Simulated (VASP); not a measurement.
# ScPt3 (Pm-3m) in VASP: notebook

Runs on ScPt3. Level: PBEsol. Tasks: single point.

Program: VASP 6.6.1. These are calculated values, not measurements. Logs are shortened: lines on timing, memory, paths and dates and some standing lists are left out, and cuts for length are marked.

## (1) The cell of the first run

The structure is cubic, space group Pm-3m (No. 221). Conventional cell: a = 3.958 Å, b = 3.958 Å, c = 3.958 Å, α = 90.00°, β = 90.00°, γ = 90.00°. Sc (site symmetry m-3m) has 12 Pt at 2.80 Å within 3.7 Å. Pt (site symmetry 4/mmm) has 4 Sc at 2.80 Å and 8 Pt at 2.80 Å within 3.7 Å.

## (2) Single point, PBEsol

File INCAR:

```
SYSTEM = ScPt3
ALGO = Normal
EDIFF = 1E-6
ENCUT = 520
GGA = PS
ISIF = 2
ISMEAR = -1
LASPH = .True.
LCHARG = .True.
LELF = .True.
LREAL = .False.
LVHAR = .True.
LWAVE = .False.
NBANDS = 28
NELM = 100
PREC = Accurate
SIGMA = 0.1
```

File KPOINTS:

```
k-points
0
Gamma
  4 4 4
  0 0 0
```

File POSCAR:

```
ScPt3
1.0
    3.9580000000      0.0000000000      0.0000000000
    0.0000000000      3.9580000000      0.0000000000
    0.0000000000      0.0000000000      3.9580000000
Sc Pt
1 3
Direct
    0.0000000000      0.0000000000      0.0000000000
    0.0000000000      0.5000000000      0.5000000000
    0.5000000000      0.0000000000      0.5000000000
    0.5000000000      0.5000000000      0.0000000000
```

Potentials or basis: VASP PAW PBE potentials, release 64 (Sc_sv, Pt).

Started as:

```console
> cat potpaw_PBE.64/Sc_sv/POTCAR potpaw_PBE.64/Pt/POTCAR > POTCAR
> mpirun -np 1 vasp_std > vasp.out
```

OUTCAR:

```text
SYSTEM = ScPt3
   EDIFF = 1E-6
   ENCUT = 520
   GGA = PS
   ISIF = 2
   ISMEAR = -1
   LASPH = .True.
   LREAL = .False.
   NELM = 100
   PREC = Accurate

 ion  position               nearest neighbor table
   1  0.000  0.000  0.000-   2 2.80   3 2.80   4 2.80   2 2.80   3 2.80   2 2.80   4 2.80   2 2.80
                             3 2.80   4 2.80   3 2.80   4 2.80
   2  0.000  0.500  0.500-   1 2.80   3 2.80   4 2.80   1 2.80   4 2.80   1 2.80   3 2.80   1 2.80
                             3 2.80   4 2.80   4 2.80   3 2.80
   3  0.500  0.000  0.500-   1 2.80   2 2.80   4 2.80   1 2.80   4 2.80   2 2.80   4 2.80   4 2.80
                             1 2.80   2 2.80   1 2.80   2 2.80
   4  0.500  0.500  0.000-   1 2.80   2 2.80   3 2.80   2 2.80   3 2.80   1 2.80   3 2.80   3 2.80
                             1 2.80   2 2.80   2 2.80   1 2.80

  LATTYP: Found a simple cubic cell.
 ALAT       =     3.9580000000

  Lattice vectors:

 A1 = (   3.9580000000,   0.0000000000,   0.0000000000)
 A2 = (   0.0000000000,   3.9580000000,   0.0000000000)
 A3 = (   0.0000000000,   0.0000000000,   3.9580000000)

Analysis of symmetry for initial positions (statically):
=====================================================================
 Subroutine PRICEL returns:
 Original cell was already a primitive cell.

 Routine SETGRP: Setting up the symmetry group for a
 simple cubic supercell.

 Subroutine GETGRP returns: Found 48 space group operations
 (whereof 48 operations were pure point group operations)
 out of a pool of 48 trial point group operations.

The static configuration has the point symmetry O_h .

Analysis of symmetry for dynamics (positions and initial velocities):
=====================================================================
 Subroutine PRICEL returns:
 Original cell was already a primitive cell.

 Routine SETGRP: Setting up the symmetry group for a
 simple cubic supercell.

 Subroutine GETGRP returns: Found 48 space group operations
 (whereof 48 operations were pure point group operations)
 out of a pool of 48 trial point group operations.

The dynamic configuration has the point symmetry O_h .

 Subroutine INISYM returns: Found 48 space group operations
 (whereof 48 operations are pure point group operations),
 and found     1 'primitive' translations

----------------------------------------------------------------------------------------

                                     Primitive cell

  volume of cell :      62.0051

  direct lattice vectors                    reciprocal lattice vectors
     3.958000000  0.000000000  0.000000000     0.252652855  0.000000000  0.000000000
     0.000000000  3.958000000  0.000000000     0.000000000  0.252652855  0.000000000
     0.000000000  0.000000000  3.958000000     0.000000000  0.000000000  0.252652855

  length of vectors
     3.958000000  3.958000000  3.958000000     0.252652855  0.252652855  0.252652855

  position of ions in fractional coordinates (direct lattice)
     0.000000000  0.000000000  0.000000000
     0.000000000  0.500000000  0.500000000
     0.500000000  0.000000000  0.500000000
     0.500000000  0.500000000  0.000000000

  ion indices of the primitive-cell ions
   primitive index   ion index
                 1           1
                 2           2
                 3           3
                 4           4

----------------------------------------------------------------------------------------

 KPOINTS: k-points

Automatic generation of k-mesh.
 Grid dimensions read from file:
 generate k-points for:    4    4    4

 Generating k-lattice:

  Cartesian coordinates                     Fractional coordinates (reciprocal lattice)
     0.063163214  0.000000000  0.000000000     0.250000000  0.000000000  0.000000000
     0.000000000  0.063163214  0.000000000     0.000000000  0.250000000  0.000000000
     0.000000000  0.000000000  0.063163214     0.000000000  0.000000000  0.250000000

  Length of vectors
     0.063163214  0.063163214  0.063163214

  Shift w.r.t. Gamma in fractional coordinates (k-lattice)
     0.000000000  0.000000000  0.000000000

 Subroutine IBZKPT returns following result:
 ===========================================

 Found     10 irreducible k-points:

 Following reciprocal coordinates:
            Coordinates               Weight
  0.000000  0.000000  0.000000      1.000000
  0.250000  0.000000  0.000000      6.000000
  0.500000  0.000000  0.000000      3.000000
  0.250000  0.250000  0.000000     12.000000
  0.500000  0.250000  0.000000     12.000000
  0.500000  0.500000  0.000000      3.000000
  0.250000  0.250000  0.250000      8.000000
  0.500000  0.250000  0.250000     12.000000
  0.500000  0.500000  0.250000      6.000000
  0.500000  0.500000  0.500000      1.000000
   k-points           NKPTS =     10   k-points in BZ     NKDIM =     10   number of bands    NBANDS=     28
   number of dos      NEDOS =    301   number of ions     NIONS =      4
   total plane-waves  NPLWV =  27000
   dimension x,y,z NGX =    30 NGY =   30 NGZ =   30
   dimension x,y,z NGXF=    60 NGYF=   60 NGZF=   60
   ions per type =               1   3
   NGX,Y,Z   is equivalent  to a cutoff of  12.60, 12.60, 12.60 a.u.
   NGXF,Y,Z  is equivalent  to a cutoff of  25.20, 25.20, 25.20 a.u.
 SYSTEM =  ScPt3
   PREC   = accura    normal or accurate (medium, high low for compatibility)
   ISTART =      0    job   : 0-new  1-cont  2-samecut
   ICHARG =      2    charge: 1-file 2-atom 10-const
   ISPIN  =      1    spin polarized calculation?
   LNONCOLLINEAR =      F non collinear calculations
   LSORBIT =      F    spin-orbit coupling
   LASPH  =      T    aspherical Exc in radial PAW
   ENCUT  =  520.0 eV  38.22 Ry    6.18 a.u.   7.36  7.36  7.36*2*pi/ulx,y,z
   NELM   =    100;   NELMIN=  2; NELMDL= -5     # of ELM steps
   EDIFF  = 0.1E-05   stopping-criterion for ELM
   LREAL  =      F    real-space projection
[... 7 lines left out ...]
   TEBEG  =    0.0;   TEEND  =   0.0 temperature during run
   PSTRESS=    0.0 pullay stress
   NELECT =      41.0000    total number of electrons
   NUPDOWN=      -1.0000    fix difference up-down
   EMIN   =  10.00;   EMAX   =-10.00  energy-range for DOS
   EFERMI =   0.00;   METHOD = LEGACY
   ISMEAR =    -1;   SIGMA  =   0.10  broadening in eV -4-tet -1-fermi 0-gaus
   EFERMI_NEDOS =   21; number of points for ismear=-14 and -15
   IALGO  =     38    algorithm
   IMIX   =      4    mixing-type and parameters
     AMIX     =   0.40;   BMIX     =  1.00
     AMIX_MAG =   1.60;   BMIX_MAG =  1.00
  volume/ion in A,a.u.               =      15.50       104.61
  Fermi-wavevector in a.u.,A,eV,Ry     =   1.426243  2.695209 27.676568  2.034170
  Thomas-Fermi vector in A             =   2.546541
   LORBIT       =      0    0 simple, 1 ext, 2 COOP (PROOUT), +10 PAW based schemes
   GGA     = PS    functional components
   LHFCALC =     F    Hartree Fock is set to
   AEXX    =    0.0000 exact exchange contribution
   IVDW    =     0    specifies the selected vdW correction
   LEPSILON=     F    determine dielectric tensor
   LRPA    =     F    only Hartree local field effects (RPA)
 non-spin polarized calculation
  energy-cutoff  :      520.00
  volume of cell :       62.01
 maximum number of plane-waves:      1743
 NGX is ok and might be reduce to    30
   NGX = 15   NGY = 15   NGZ = 15

 number of electron      41.0000011 magnetization

 Free energy of the ion-electron system (eV)
  ---------------------------------------------------
  ext. energy  EPLUGINS =         0.00000000
  ---------------------------------------------------
  free energy    TOTEN  =       -31.78153149 eV

  energy without entropy =      -31.70256436  energy(sigma->0) =      -31.74204792

 E-fermi :   9.5353     XC(G=0): -13.1185

 val. band max:        9.5323166306   @ k =   0.2500   0.2500   0.2500
 cond. band min:       9.5625319295   @ k =   0.0000   0.0000   0.0000
 fundamental gap:      0.0302152988
 Fermi energy:         9.5352943351

 k-point     1 :       0.0000    0.0000    0.0000
  band No.  band energies     occupation
      1     -39.1412      2.00000
      2     -17.8989      2.00000
      3     -17.8989      2.00000
      4     -17.8989      2.00000
      5       0.4178      2.00000
      6       3.2320      2.00000
[... 20 lines left out ...]
     27      14.0601      0.00000
     28      14.0601      0.00000

 k-point     2 :       0.2500    0.0000    0.0000
  band No.  band energies     occupation
      1     -39.1393      2.00000
      2     -17.9293      2.00000
      3     -17.9033      2.00000
      4     -17.9033      2.00000
      5       1.1982      2.00000
      6       3.6716      2.00000
[... 20 lines left out ...]
     27      15.5505      0.00000
     28      15.5505      0.00000

 k-point     3 :       0.5000    0.0000    0.0000
  band No.  band energies     occupation
      1     -39.1374      2.00000
      2     -17.9594      2.00000
      3     -17.9077      2.00000
      4     -17.9077      2.00000
      5       2.5657      2.00000
      6       3.7956      2.00000
[... 20 lines left out ...]
     27      16.4509      0.00000
     28      18.3467      0.00000

 k-point     4 :       0.2500    0.2500    0.0000
  band No.  band energies     occupation
      1     -39.1380      2.00000
      2     -17.9335      2.00000
      3     -17.9213      2.00000
      4     -17.9075      2.00000
      5       1.8871      2.00000
      6       4.1077      2.00000
[... 20 lines left out ...]
     27      14.7476      0.00000
     28      16.4058      0.00000

 k-point     5 :       0.5000    0.2500    0.0000
  band No.  band energies     occupation
      1     -39.1366      2.00000
      2     -17.9513      2.00000
      3     -17.9254      2.00000
      4     -17.9116      2.00000
      5       3.1779      2.00000
      6       4.0668      2.00000
[... 20 lines left out ...]
     27      15.1738      0.00000
     28      15.6745      0.00000

 k-point     6 :       0.5000    0.5000    0.0000
  band No.  band energies     occupation
      1     -39.1357      2.00000
      2     -17.9431      2.00000
      3     -17.9431      2.00000
      4     -17.9155      2.00000
      5       4.1417      2.00000
      6       4.1417      2.00000
[... 20 lines left out ...]
     27      14.8327      0.00000
     28      14.8425      0.00000

 k-point     7 :       0.2500    0.2500    0.2500
  band No.  band energies     occupation
      1     -39.1371      2.00000
      2     -17.9372      2.00000
      3     -17.9192      2.00000
      4     -17.9192      2.00000
      5       2.3243      2.00000
      6       4.1961      2.00000
[... 20 lines left out ...]
     27      14.4901      0.00000
     28      14.9155      0.00000

 k-point     8 :       0.5000    0.2500    0.2500
  band No.  band energies     occupation
      1     -39.1362      2.00000
      2     -17.9430      2.00000
      3     -17.9291      2.00000
      4     -17.9172      2.00000
      5       3.1370      2.00000
      6       3.7197      2.00000
[... 20 lines left out ...]
     27      15.0919      0.00000
     28      15.5353      0.00000

 k-point     9 :       0.5000    0.5000    0.2500
  band No.  band energies     occupation
      1     -39.1359      2.00000
      2     -17.9346      2.00000
      3     -17.9346      2.00000
      4     -17.9209      2.00000
      5       3.4585      2.00000
      6       3.4585      2.00000
[... 20 lines left out ...]
     27      14.0557      0.00000
     28      14.3909      0.00000

 k-point    10 :       0.5000    0.5000    0.5000
  band No.  band energies     occupation
      1     -39.1361      2.00000
      2     -17.9261      2.00000
      3     -17.9261      2.00000
      4     -17.9261      2.00000
      5       3.0255      2.00000
      6       3.0255      2.00000
[... 20 lines left out ...]
     27      13.5567      0.00000
     28      13.5567      0.00000

------------------------ aborting loop because EDIFF is reached ----------------------------------------

  FORCE on cell =-STRESS in cart. coord.  units (eV):
  Direction    XX          YY          ZZ          XY          YZ          ZX
  --------------------------------------------------------------------------------------
  -------------------------------------------------------------------------------------
  Total       -0.4522584     -0.4522584     -0.4522584      0.0000000     -0.0000000      0.0000000
  in kB      -11.6861066    -11.6861066    -11.6861066      0.0000000     -0.0000000      0.0000000
  external PRESSURE =     -11.6861066 kB  Pullay stress =       0.0000000 kB

 VOLUME and BASIS-vectors are now :
 -----------------------------------------------------------------------------
  energy-cutoff  :      520.00
  volume of cell :       62.01
      direct lattice vectors                 reciprocal lattice vectors
     3.958000000  0.000000000  0.000000000     0.252652855  0.000000000  0.000000000
     0.000000000  3.958000000  0.000000000     0.000000000  0.252652855  0.000000000
     0.000000000  0.000000000  3.958000000     0.000000000  0.000000000  0.252652855

 POSITION                                       TOTAL-FORCE (eV/Angst)
 -----------------------------------------------------------------------------------
      0.00000      0.00000      0.00000         0.000000      0.000000      0.000000
      0.00000      1.97900      1.97900         0.000000      0.000000      0.000000
      1.97900      0.00000      1.97900         0.000000      0.000000      0.000000
      1.97900      1.97900      0.00000         0.000000      0.000000      0.000000
 -----------------------------------------------------------------------------------
    total drift:                                0.000000      0.000000     -0.000000

  FREE ENERGIE OF THE ION-ELECTRON SYSTEM (eV)
  ---------------------------------------------------
  free  energy   TOTEN  =       -31.7815314873 eV

  energy  without entropy=      -31.7025643614  energy(sigma->0) =      -31.74204792
```

It took 34 s on 1 thread of AMD EPYC 7R13, shared host; peak memory 0.14 GiB.

Results:

- Free energy: -31.7815 eV
- Pressure: -1.2 GPa
- Band gap on the k mesh: zero (an odd number of electrons rules out a gap without spin polarisation)

Caveat: the k points lie up to 0.40 Å⁻¹ apart, too coarse for converged energies and pressures of a metal; the PAW data sets were made with another functional, which shifts forces and pressure a little; spin-orbit coupling is left out, which moves the levels of the heavy elements.

## (3) Single point, PBEsol

File INCAR:

```
ALGO     = Normal         # electronic algorithm
EDIFF    = 1E-6           # SCF threshold, eV
ENCUT    = 520            # plane-wave cutoff, eV
GGA      = PS             # functional
ISIF     = 2              # what is computed and relaxed
ISMEAR   = -1             # smearing method
LASPH    = True           # aspherical terms in the spheres
LCHARG   = True           # write CHGCAR
LELF     = True           # ELF
LREAL    = False          # projectors in reciprocal space
LVHAR    = True         
LWAVE    = False          # write WAVECAR
NBANDS   = 28             # bands
NELM     = 100            # most SCF steps
PREC     = Accurate       # precision mode
SIGMA    = 0.1            # smearing width, eV
```

File KPOINTS:

```
k-points
0
Gamma
  5 5 5
```

POSCAR is that of step 2.

Potentials or basis: VASP PAW PBE potentials, release 64 (Sc_sv, Pt).

Started as:

```console
> cat potpaw_PBE.64/Sc_sv/POTCAR potpaw_PBE.64/Pt/POTCAR > POTCAR
> mpirun -np 1 vasp_std > vasp.out
```

It took 34 s on 1 thread of AMD EPYC 7R13, shared host; peak memory 0.14 GiB.

Results (log left out):

* Free energy: -31.7852 eV
* Pressure: -0.5 GPa
* Band gap on the k mesh: zero (an odd number of electrons rules out a gap without spin polarisation)

Levels at points of the mesh, in eV from the Fermi level:
| k point | band 17 | band 18 | band 19 | band 20 | band 21 | band 22 | band 23 | band 24 |
| --- | --- | --- | --- | --- | --- | --- | --- | --- |
| (0.00, 0.00, 0.00) | -0.02 | 0.47 | 0.47 | 0.47 | 2.34 | 2.34 | 2.34 | 3.31 |

Caveat: the PAW data sets were made with another functional, which shifts forces and pressure a little; spin-orbit coupling is left out, which moves the levels of the heavy elements.

## (4) Single point, PBEsol

File INCAR:

```
  PREC = Accurate
  ENCUT = 520
  EDIFF = 1E-6
  ISMEAR = -1
  SIGMA = 0.1
  LREAL = F
  LASPH = T
  NELM = 80
  ALGO = Normal
  ISIF = 2
  LWAVE = F
  LCHARG = F
  GGA = PS
  NBANDS = 28
```

File KPOINTS:

```
Automatic mesh
0
Gamma
  6 6 6
```

POSCAR is that of step 3.

Started as:

```console
> cat potpaw_PBE.64/Sc_sv/POTCAR potpaw_PBE.64/Pt/POTCAR > POTCAR
> mpirun -np 1 vasp_std > vasp.out
```

Wall time 54 s (1 thread of AMD EPYC 7R13, shared host); peak memory 0.16 GiB.

It converged, with:

| Item | Value |
| --- | --- |
| Free energy | -31.7970 eV |
| Pressure | -0.9 GPa |
| Band gap on the k mesh | zero (an odd number of electrons rules out a gap without spin polarisation) |

Levels at points of the mesh, in eV from the Fermi level:
| k point | band 18 | band 19 | band 20 | band 21 | band 22 | band 23 | band 24 | band 25 |
| --- | --- | --- | --- | --- | --- | --- | --- | --- |
| (0.00, 0.00, 0.00) | 0.52 | 0.52 | 0.52 | 2.43 | 2.43 | 2.43 | 3.41 | 3.41 |
| (0.50, 0.00, 0.00) | -1.95 | -1.93 | -0.76 | 0.53 | 1.77 | 1.77 | 2.77 | 2.89 |
| (0.50, 0.50, 0.00) | -2.37 | -1.62 | -1.61 | -1.12 | 1.98 | 1.98 | 2.37 | 2.37 |
| (0.50, 0.50, 0.50) | 0.08 | 0.08 | 0.08 | 0.38 | 0.38 | 0.38 | 2.68 | 2.68 |

Caveat: the PAW data sets were made with another functional, which shifts forces and pressure a little; spin-orbit coupling is left out, which moves the levels of the heavy elements.

## (5) Single point, PBEsol

File INCAR:

```
SYSTEM = ScPt3
PREC = Accurate
ENCUT = 520
EDIFF = 1E-6
ISMEAR = -1
SIGMA = 0.1
LREAL = .FALSE.
LASPH = .TRUE.
NELM = 60
ALGO = Normal
ISIF = 2
LWAVE = .FALSE.
LCHARG = .FALSE.
GGA = PS
NBANDS = 28
```

File KPOINTS:

```
Automatic mesh
0
G
  7 7 7
  0 0 0
```

POSCAR is that of step 4.

Started as:

```console
> cat potpaw_PBE.64/Sc_sv/POTCAR potpaw_PBE.64/Pt/POTCAR > POTCAR
> mpirun -np 1 vasp_std > vasp.out
```

Run time: 61 s. Hardware: 1 thread of AMD EPYC 7R13, shared host; peak memory 0.16 GiB.

It converged, with:

```yaml
Free_energy: -31.7812 eV
Pressure: -1.0 GPa
Band_gap_on_the_k_mesh: zero (an odd number of electrons rules out a gap without spin polarisation)
```

Levels at points of the mesh, in eV from the Fermi level:
```tsv
k point	band 18	band 19	band 20	band 21	band 22	band 23
(0.00, 0.00, 0.00)	0.52	0.52	0.52	2.45	2.45	2.45
```

Caveat: the PAW data sets were made with another functional, which shifts forces and pressure a little; spin-orbit coupling is left out, which moves the levels of the heavy elements.

## (6) Summary

| k mesh | gap on the mesh (eV) | pressure (GPa) |
| --- | --- | --- |
| 4 × 4 × 4 | none | -1.2 |
| 5 × 5 × 5 | none | -0.5 |
| 6 × 6 × 6 | none | -0.9 |
| 7 × 7 × 7 | none | -1.0 |

Alike in all rows: task single point; level PBEsol; potentials or basis VASP PAW PBE potentials, release 64 (Sc_sv, Pt); no spin polarisation; cell as given; cutoff (eV) 520; smearing fermi-dirac 0.1 eV.

Caveats: some runs use coarse meshes; the PAW data sets were made with another functional, which shifts forces and pressure a little; spin-orbit coupling is left out, which moves the levels of the heavy elements.

Total energies depend on the potentials used, so only differences within one code and one set of settings carry meaning.
